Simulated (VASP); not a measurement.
Set up this calculation in VASP 6.6.1, as the native input.

* Task: md scan
* Functional: PBEsol
* Potentials or basis: VASP PAW PBE potentials, release 64 (Sr_sv)
* Cutoff: 300 eV
* k mesh: 6 × 6 × 6
* Occupations: methfessel-paxton, width 0.15 eV
* Spin: no spin polarisation
* Mode name: mode at H
* Step ang: 0.02
* Start ang: -0.08
* Mode mass amu: 43.81
* Ladder: scan
* Ladder role: point
* Ladder axis: k_mesh
* Ladder value: 6 × 6 × 6
* Further INCAR settings: ALGO = Normal; EDIFF = 1e-07; ISYM = 0; IBRION = 0; POTIM = 1; NSW = 9

The structure of Sr lies in POSCAR:

```
Sr
1.0
    4.8700000000      0.0000000000      0.0000000000
    0.0000000000      4.8700000000      0.0000000000
    0.0000000000      0.0000000000      4.8700000000
Sr
2
Direct
   -0.0082135524      0.0000000000      0.0000000000
    0.5082135524      0.5000000000      0.5000000000

    0.0100000000   0.0000000000   0.0000000000
   -0.0100000000   0.0000000000   0.0000000000
```

This isn't the form of Sr at room conditions, which is fcc.

The input as run:

INCAR

```
  GGA = PS
  PREC = Accurate
  ENCUT = 300
  EDIFF = 1E-7
  ALGO = Normal
  LREAL = F
  LASPH = T
  ISMEAR = 1
  SIGMA = 0.15
  ISYM = 0
  LWAVE = F
  LCHARG = F
  IBRION = 0
  SMASS = -2
  POTIM = 1
  NSW = 9
  NELMIN = 4
  KPAR = 2
```

KPOINTS

```
Automatic mesh
0
Gamma
  6 6 6
  0 0 0
```

Potentials or basis: VASP PAW PBE potentials, release 64 (Sr_sv).

Launch:

```bash
$ cat potpaw_PBE.64/Sr_sv/POTCAR > POTCAR
$ mpirun -np 2 vasp_std > vasp.out
```

It took 73 s on 2 MPI ranks on Intel(R) Xeon(R) Platinum 8488C (Sapphire Rapids), on a shared host, peak memory 0.27 GiB a rank.
